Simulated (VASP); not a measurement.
# Li (I4/mmm) in VASP: notebook

The runs below take Li through single point, with PBEsol, PBE, BLYP+D4.

Everything below comes from runs of VASP 6.6.1. Logs are shortened: lines on timing, memory, paths and dates and some standing lists are left out, and cuts for length are marked.

## Step 1: The crystal as given

The structure is tetragonal, space group I4/mmm (No. 139). Conventional cell: a = 3.509 Å, b = 3.509 Å, c = 3.650 Å, α = 90.00°, β = 90.00°, γ = 90.00°. Li (site symmetry 4/mmm) has 12 Li at 3.08 to 3.51 Å as nearest neighbours.

This isn't the form of Li at room conditions, which is bcc.

## Step 2: Single point, PBEsol

The input, INCAR:

```
PREC     = Accurate       # precision mode
ENCUT    = 520            # plane-wave cutoff, eV
EDIFF    = 1E-6           # SCF threshold, eV
ISMEAR   = -1             # smearing method
SIGMA    = 0.05           # smearing width, eV
LREAL    = F              # projectors in reciprocal space
LASPH    = T              # aspherical terms in the spheres
NELM     = 60             # most SCF steps
ALGO     = Normal         # electronic algorithm
ISIF     = 2              # what is computed and relaxed
LWAVE    = F              # write WAVECAR
LCHARG   = F              # write CHGCAR
GGA      = PS             # functional
NBANDS   = 8              # bands
```

The input, KPOINTS:

```
regular mesh
0
Gamma
  9 9 9
```

The input, POSCAR:

```
Li
1.0
   -1.7546500000      1.7546500000      1.8248360000
    1.7546500000     -1.7546500000      1.8248360000
    1.7546500000      1.7546500000     -1.8248360000
Li
1
Direct
    0.0000000000      0.0000000000      0.0000000000
```

Potentials or basis: VASP PAW PBE potentials, release 64 (Li_sv).

On the command line:

```console
cat potpaw_PBE.64/Li_sv/POTCAR > POTCAR
mpirun -np 1 vasp_std > vasp.out
```

OUTCAR:

```text
PREC = Accurate
   ENCUT = 520
   EDIFF = 1E-6
   ISMEAR = -1
   LREAL = F
   LASPH = T
   NELM = 60
   ISIF = 2
   GGA = PS

 ion  position               nearest neighbor table
   1  0.000  0.000  0.000-

  LATTYP: Found a body centered tetragonal cell.
 ALAT       =     3.5093000000
 C/A-ratio  =     1.0400000000

  Lattice vectors:

 A1 = (  -1.7546500000,   1.7546500000,   1.8248360000)
 A2 = (   1.7546500000,  -1.7546500000,   1.8248360000)
 A3 = (   1.7546500000,   1.7546500000,  -1.8248360000)

Analysis of symmetry for initial positions (statically):
=====================================================================
 Subroutine PRICEL returns:
 Original cell was already a primitive cell.

 Routine SETGRP: Setting up the symmetry group for a
 body centered tetragonal supercell.

 Subroutine GETGRP returns: Found 16 space group operations
 (whereof 16 operations were pure point group operations)
 out of a pool of 16 trial point group operations.

The static configuration has the point symmetry D_4h.

Analysis of symmetry for dynamics (positions and initial velocities):
=====================================================================
 Subroutine PRICEL returns:
 Original cell was already a primitive cell.

 Routine SETGRP: Setting up the symmetry group for a
 body centered tetragonal supercell.

 Subroutine GETGRP returns: Found 16 space group operations
 (whereof 16 operations were pure point group operations)
 out of a pool of 16 trial point group operations.

The dynamic configuration has the point symmetry D_4h.

 Subroutine INISYM returns: Found 16 space group operations
 (whereof 16 operations are pure point group operations),
 and found     1 'primitive' translations

----------------------------------------------------------------------------------------

                                     Primitive cell

  volume of cell :      22.4732

  direct lattice vectors                    reciprocal lattice vectors
    -1.754650000  1.754650000  1.824836000     0.000000000  0.284957114  0.273997225
     1.754650000 -1.754650000  1.824836000     0.284957114  0.000000000  0.273997225
     1.754650000  1.754650000 -1.824836000     0.284957114  0.284957114  0.000000000

  length of vectors
     3.080197992  3.080197992  3.080197992     0.395316375  0.395316375  0.402990215

  position of ions in fractional coordinates (direct lattice)
     0.000000000  0.000000000  0.000000000

  ion indices of the primitive-cell ions
   primitive index   ion index
                 1           1

----------------------------------------------------------------------------------------

 KPOINTS: regular mesh

Automatic generation of k-mesh.
 Grid dimensions read from file:
 generate k-points for:    9    9    9

 Generating k-lattice:

  Cartesian coordinates                     Fractional coordinates (reciprocal lattice)
     0.000000000  0.031661902  0.030444136     0.111111111 -0.000000000  0.000000000
     0.031661902  0.000000000  0.030444136    -0.000000000  0.111111111  0.000000000
     0.031661902  0.031661902  0.000000000     0.000000000  0.000000000  0.111111111

  Length of vectors
     0.043924042  0.043924042  0.044776691

  Shift w.r.t. Gamma in fractional coordinates (k-lattice)
     0.000000000  0.000000000  0.000000000

 Subroutine IBZKPT returns following result:
 ===========================================

 Found     75 irreducible k-points:

 Following reciprocal coordinates:
            Coordinates               Weight
  0.000000  0.000000  0.000000      1.000000
  0.111111 -0.000000  0.000000      8.000000
  0.222222  0.000000  0.000000      8.000000
  0.333333  0.000000  0.000000      8.000000
  0.444444  0.000000  0.000000      8.000000
  0.111111  0.111111  0.000000      8.000000
[... 16 lines left out ...]
 -0.333333  0.333333  0.000000      4.000000
  0.444444  0.444444  0.000000      8.000000
 [... further k-points ...]
   k-points           NKPTS =     75   k-points in BZ     NKDIM =     75   number of bands    NBANDS=      8
   number of dos      NEDOS =    301   number of ions     NIONS =      1
   total plane-waves  NPLWV =  13824
   dimension x,y,z NGX =    24 NGY =   24 NGZ =   24
   dimension x,y,z NGXF=    48 NGYF=   48 NGZF=   48
   ions per type =               1
   NGX,Y,Z   is equivalent  to a cutoff of  12.95, 12.95, 12.95 a.u.
   NGXF,Y,Z  is equivalent  to a cutoff of  25.91, 25.91, 25.91 a.u.
 SYSTEM =  unknown system
   PREC   = accura    normal or accurate (medium, high low for compatibility)
   ISTART =      0    job   : 0-new  1-cont  2-samecut
   ICHARG =      2    charge: 1-file 2-atom 10-const
   ISPIN  =      1    spin polarized calculation?
   LNONCOLLINEAR =      F non collinear calculations
   LSORBIT =      F    spin-orbit coupling
   LASPH  =      T    aspherical Exc in radial PAW
   ENCUT  =  520.0 eV  38.22 Ry    6.18 a.u.   5.73  5.73  5.73*2*pi/ulx,y,z
   NELM   =     60;   NELMIN=  2; NELMDL= -5     # of ELM steps
   EDIFF  = 0.1E-05   stopping-criterion for ELM
   LREAL  =      F    real-space projection
   EDIFFG = 0.1E-04   stopping-criterion for IOM
   NSW    =      0    number of steps for IOM
   IBRION =     -1    ionic relax: 0-MD 1-quasi-New 2-CG
   NFREE  =      0    steps in history (QN), initial steepest desc. (CG)
   ISIF   =      2    stress and relaxation
   ISYM   =      2    0-nonsym 1-usesym 2-fastsym
   POTIM  = 0.5000    time-step for ionic-motion
   TEBEG  =    0.0;   TEEND  =   0.0 temperature during run
   PSTRESS=    0.0 pullay stress
   NELECT =       3.0000    total number of electrons
   NUPDOWN=      -1.0000    fix difference up-down
   EMIN   =  10.00;   EMAX   =-10.00  energy-range for DOS
   EFERMI =   0.00;   METHOD = LEGACY
   ISMEAR =    -1;   SIGMA  =   0.05  broadening in eV -4-tet -1-fermi 0-gaus
   EFERMI_NEDOS =   21; number of points for ismear=-14 and -15
   IALGO  =     38    algorithm
   IMIX   =      4    mixing-type and parameters
     AMIX     =   0.40;   BMIX     =  1.00
     AMIX_MAG =   1.60;   BMIX_MAG =  1.00
  volume/ion in A,a.u.               =      22.47       151.66
  Fermi-wavevector in a.u.,A,eV,Ry     =   0.836682  1.581099  9.524573  0.700036
  Thomas-Fermi vector in A             =   1.950447
   LORBIT       =      0    0 simple, 1 ext, 2 COOP (PROOUT), +10 PAW based schemes
   GGA     = PS    functional components
   LHFCALC =     F    Hartree Fock is set to
   AEXX    =    0.0000 exact exchange contribution
   IVDW    =     0    specifies the selected vdW correction
   LEPSILON=     F    determine dielectric tensor
   LRPA    =     F    only Hartree local field effects (RPA)
 non-spin polarized calculation
  energy-cutoff  :      520.00
  volume of cell :       22.47
 maximum number of plane-waves:       623
   NGX = 11   NGY = 11   NGZ = 11

 number of electron       3.0000000 magnetization

 Free energy of the ion-electron system (eV)
  ---------------------------------------------------
  ext. energy  EPLUGINS =         0.00000000
  ---------------------------------------------------
  free energy    TOTEN  =        -1.96312297 eV

  energy without entropy =       -1.95866628  energy(sigma->0) =       -1.96089462

 E-fermi :   0.3622     XC(G=0):  -6.7709

 val. band max:        0.3343290358   @ k =  -0.2222   0.4444   0.1111
 cond. band min:       0.3717365500   @ k =  -0.3333   0.4444   0.1111
 fundamental gap:      0.0374075143
 Fermi energy:         0.3621859988

 k-point     1 :       0.0000    0.0000    0.0000
  band No.  band energies     occupation
      1     -45.7401      2.00000
      2      -3.0649      2.00000
      3      13.8375      0.00000
      4      13.9969      0.00000
      5      13.9969      0.00000
      6      18.1889      0.00000
      7      18.1889      0.00000
      8      19.0374      0.00000

 k-point     2 :       0.1111   -0.0000    0.0000
  band No.  band energies     occupation
      1     -45.7385      2.00000
      2      -2.8429      2.00000
      3      12.3385      0.00000
      4      13.1227      0.00000
      5      13.6154      0.00000
      6      16.6565      0.00000
      7      16.8848      0.00000
      8      18.3661      0.00000

 k-point     3 :       0.2222    0.0000    0.0000
  band No.  band energies     occupation
      1     -45.7345      2.00000
      2      -2.1779      2.00000
      3       9.1167      0.00000
      4      11.7841      0.00000
      5      12.8718      0.00000
      6      15.1814      0.00000
      7      16.0921      0.00000
      8      18.3519      0.00000

 k-point     4 :       0.3333    0.0000    0.0000
  band No.  band energies     occupation
      1     -45.7300      2.00000
      2      -1.0879      2.00000
      3       6.0388      0.00000
      4      10.7788      0.00000
      5      12.1270      0.00000
      6      14.0222      0.00000
      7      16.1228      0.00000
      8      19.3134      0.00000

 k-point     5 :       0.4444    0.0000    0.0000
  band No.  band energies     occupation
      1     -45.7271      2.00000
      2       0.2341      1.85673
      3       3.6851      0.00000
      4      10.2589      0.00000
      5      11.6983      0.00000
      6      13.4399      0.00000
      7      16.3166      0.00000
      8      20.6084      0.00000

 k-point     6 :       0.1111    0.1111    0.0000
  band No.  band energies     occupation
      1     -45.7358      2.00000
      2      -2.4074      2.00000
      3      10.7378      0.00000
      4      11.0897      0.00000
      5      12.7900      0.00000
      6      16.1419      0.00000
      7      16.4760      0.00000
      8      18.7213      0.00000

 k-point     7 :       0.2222    0.1111    0.0000
  band No.  band energies     occupation
      1     -45.7316      2.00000
      2      -1.5302      2.00000
      3       7.6410      0.00000
      4       9.8804      0.00000
      5      11.7575      0.00000
      6      15.9170      0.00000
      7      16.4599      0.00000
      8      19.3364      0.00000
[... 133 lines left out ...]
 k-point    20 :       0.3333    0.3333   -0.0000
  band No.  band energies     occupation
      1     -45.7249      2.00000
      2       2.5010      0.00000
      3       2.6330      0.00000
      4       5.9302      0.00000
      5      10.2200      0.00000
      6      17.5572      0.00000
      7      18.7205      0.00000
      8      18.8395      0.00000

 k-point    21 :       0.4444    0.3333    0.0000
  band No.  band energies     occupation
      1     -45.7254      2.00000
      2       1.1374      0.00000
      3       3.9435      0.00000
      4       6.6819      0.00000
      5      10.2057      0.00000
      6      16.1116      0.00000
      7      18.1250      0.00000
      8      20.6346      0.00000

 k-point    22 :      -0.4444    0.3333   -0.0000
  band No.  band energies     occupation
      1     -45.7273      2.00000
      2      -0.1286      1.99989
      3       5.0945      0.00000
      4       8.8102      0.00000
      5      10.4823      0.00000
      6      14.7585      0.00000
      7      16.3923      0.00000
      8      20.5928      0.00000

 k-point    23 :      -0.3333    0.3333    0.0000
  band No.  band energies     occupation
      1     -45.7296      2.00000
      2      -1.0055      2.00000
      3       6.4060      0.00000
      4      10.3285      0.00000
      5      11.5260      0.00000
      6      13.3410      0.00000
      7      15.7613      0.00000
      8      20.1795      0.00000

 k-point    24 :       0.4444    0.4444    0.0000
  band No.  band energies     occupation
      1     -45.7258      2.00000
      2       0.9475      0.00002
      3       3.4823      0.00000
      4       8.5407      0.00000
      5      10.2221      0.00000
      6      14.5325      0.00000
      7      16.5691      0.00000
      8      21.9697      0.00000

 [... further k-points ...]
[... 5 lines left out ...]
  --------------------------------------------------------------------------------------
  -------------------------------------------------------------------------------------
  Total       -0.1845296     -0.1845296     -0.1708190      0.0000000     -0.0000000      0.0000000
  in kB      -13.1556333    -13.1556333    -12.1781659      0.0000000     -0.0000000      0.0000000
  external PRESSURE =     -12.8298108 kB  Pullay stress =       0.0000000 kB

 VOLUME and BASIS-vectors are now :
 -----------------------------------------------------------------------------
  energy-cutoff  :      520.00
  volume of cell :       22.47
      direct lattice vectors                 reciprocal lattice vectors
    -1.754650000  1.754650000  1.824836000     0.000000000  0.284957114  0.273997225
     1.754650000 -1.754650000  1.824836000     0.284957114  0.000000000  0.273997225
     1.754650000  1.754650000 -1.824836000     0.284957114  0.284957114  0.000000000

 POSITION                                       TOTAL-FORCE (eV/Angst)
 -----------------------------------------------------------------------------------
      0.00000      0.00000      0.00000         0.000000      0.000000      0.000000
 -----------------------------------------------------------------------------------
    total drift:                               -0.000000      0.000000     -0.000000

  FREE ENERGIE OF THE ION-ELECTRON SYSTEM (eV)
  ---------------------------------------------------
  free  energy   TOTEN  =        -1.9631229675 eV

  energy  without entropy=       -1.9586662753  energy(sigma->0) =       -1.96089462
```

Wall time 3.9 s (1 thread of Intel Xeon 6975P-C (Granite Rapids), shared host); peak memory 0.13 GiB.

Results:

| Property | Result |
| --- | --- |
| Free energy | -1.9631 eV |
| Band gap on the k mesh | none (metal or under the smearing width) |

Caveat: the cutoff is under 1.25 times the usual one of these potentials, so pressure, stress and relaxed cells hold a basis-set (Pulay) error; the PAW data sets were made with another functional, which shifts forces and pressure a little.

## Step 3: Single point, PBE

This run uses another cell than the first one, of 21.61 Å³/atom, 0.962 times its volume.

The input, INCAR:

```
SYSTEM = Li
PREC = Accurate
ENCUT = 520
EDIFF = 1E-7
ISMEAR = -1
SIGMA = 0.05
LREAL = .False.
LASPH = .True.
NELM = 60
ALGO = Fast
ISIF = 2
LWAVE = .False.
LCHARG = .False.
GGA = PE
NBANDS = 8
```

The input, KPOINTS:

```
Automatic mesh
0
Gamma
  4 4 4
  0 0 0
```

The input, POSCAR:

```
Li
1.0
   -1.7546500000      1.7546500000      1.7546500000
    1.7546500000     -1.7546500000      1.7546500000
    1.7546500000      1.7546500000     -1.7546500000
Li
1
Direct
    0.0000000000      0.0000000000      0.0000000000
```

Potentials or basis: VASP PAW PBE potentials, release 64 (Li_sv).

On the command line:

```console
cat potpaw_PBE.64/Li_sv/POTCAR > POTCAR
mpirun -np 1 vasp_std > vasp.out
```

It took 1.7 s on 1 thread of Intel Xeon Platinum 8488C (Sapphire Rapids), shared host; peak memory 0.12 GiB.

The run converged. Its results:

```yaml
Free_energy: -1.7790 eV
Band_gap_on_the_k_mesh: none (metal or under the smearing width)
```

Levels at points of the mesh, in eV from the Fermi level:
```tsv
k point	band 1	band 2	band 3	band 4	band 5	band 6
(0.00, 0.00, 0.00)	-46.62	-3.45	13.98	13.98	13.98	18.62
(0.50, 0.00, 0.00)	-46.60	0.28	3.08	9.94	11.36	13.12
(0.50, 0.50, 0.50)	-46.59	5.32	5.32	5.32	7.52	7.52
```

Caveat: the k mesh is coarse (spacing up to 0.63 Å⁻¹), so the values aren't converged; the cutoff is under 1.25 times the usual one of these potentials, so pressure, stress and relaxed cells hold a basis-set (Pulay) error.

## Step 4: Single point, BLYP+D4

This run uses another cell than the first one, of 19.60 Å³/atom, 0.872 times its volume.

The input, INCAR:

```
SYSTEM = Li
PREC = Accurate ; ENCUT = 520
EDIFF = 1E-6 ; ISMEAR = -1
SIGMA = 0.05 ; LREAL = .FALSE.
LASPH = .TRUE. ; NELM = 60
ALGO = Normal ; ISIF = 2
LWAVE = .FALSE. ; LCHARG = .FALSE.
GGA = B5 ; ALDAX = 1.0
AGGAX = 1.0 ; AGGAC = 1.0
ALDAC = 0.0 ; IVDW = 13
VDW_S6 = 1.0 ; VDW_S8 = 2.34076671
VDW_A1 = 0.44488865 ; VDW_A2 = 4.0933009
NBANDS = 8
```

The input, KPOINTS:

```
Automatic mesh
0
G
  11 11 11
  0 0 0
```

The input, POSCAR:

```
Li
1.0
   -1.6985036573      1.6985036573      1.6985036573
    1.6985036573     -1.6985036573      1.6985036573
    1.6985036573      1.6985036573     -1.6985036573
Li
1
Direct
    0.0000000000      0.0000000000      0.0000000000
```

On the command line:

```console
cat potpaw_PBE.64/Li_sv/POTCAR > POTCAR
mpirun -np 1 vasp_std > vasp.out
```

Run time: 5 s. Hardware: 1 thread of Intel Xeon Platinum 8488C (Sapphire Rapids), shared host; peak memory 0.12 GiB.

The run converged. Its results:

```
Free energy                : -1.6105 eV
Band gap on the k mesh     : none (metal or under the smearing width)
Dispersion energy per atom : -0.038 eV
```

Levels at points of the mesh, in eV from the Fermi level:
| k point | band 1 | band 2 | band 3 | band 4 | band 5 | band 6 | band 7 |
| --- | --- | --- | --- | --- | --- | --- | --- |
| (0.00, 0.00, 0.00) | -47.19 | -3.59 | 14.62 | 14.62 | 14.62 | 19.86 | 19.86 |

Caveat: the cutoff is under 1.25 times the usual one of these potentials, so pressure, stress and relaxed cells hold a basis-set (Pulay) error; the PAW data sets were made with another functional, which shifts forces and pressure a little; pairwise dispersion overbinds metals, which lowers pressure and volume.

## Step 5: Overview

```tsv
level	cell	k mesh	mesh quality	gap on the mesh (eV)
PBEsol	I4/mmm, 22.47 Å³/atom	9 × 9 × 9	not flagged	none
PBE	Im-3m, 21.61 Å³/atom	4 × 4 × 4	coarse	none
BLYP+D4	Im-3m, 19.6 Å³/atom	11 × 11 × 11	not flagged	none
```

Alike in all rows: task single point; potentials or basis VASP PAW PBE potentials, release 64 (Li_sv); no spin polarisation; cutoff (eV) 520; smearing fermi-dirac 0.05 eV.

Caveats: some runs use coarse meshes; the cutoff is under 1.25 times the usual one of these potentials, so pressure, stress and relaxed cells hold a basis-set (Pulay) error; the PAW data sets were made with another functional, which shifts forces and pressure a little (some runs); pairwise dispersion overbinds metals, which lowers pressure and volume (some runs).

Total energies depend on the potentials used, so only differences within one code and one set of settings carry meaning.
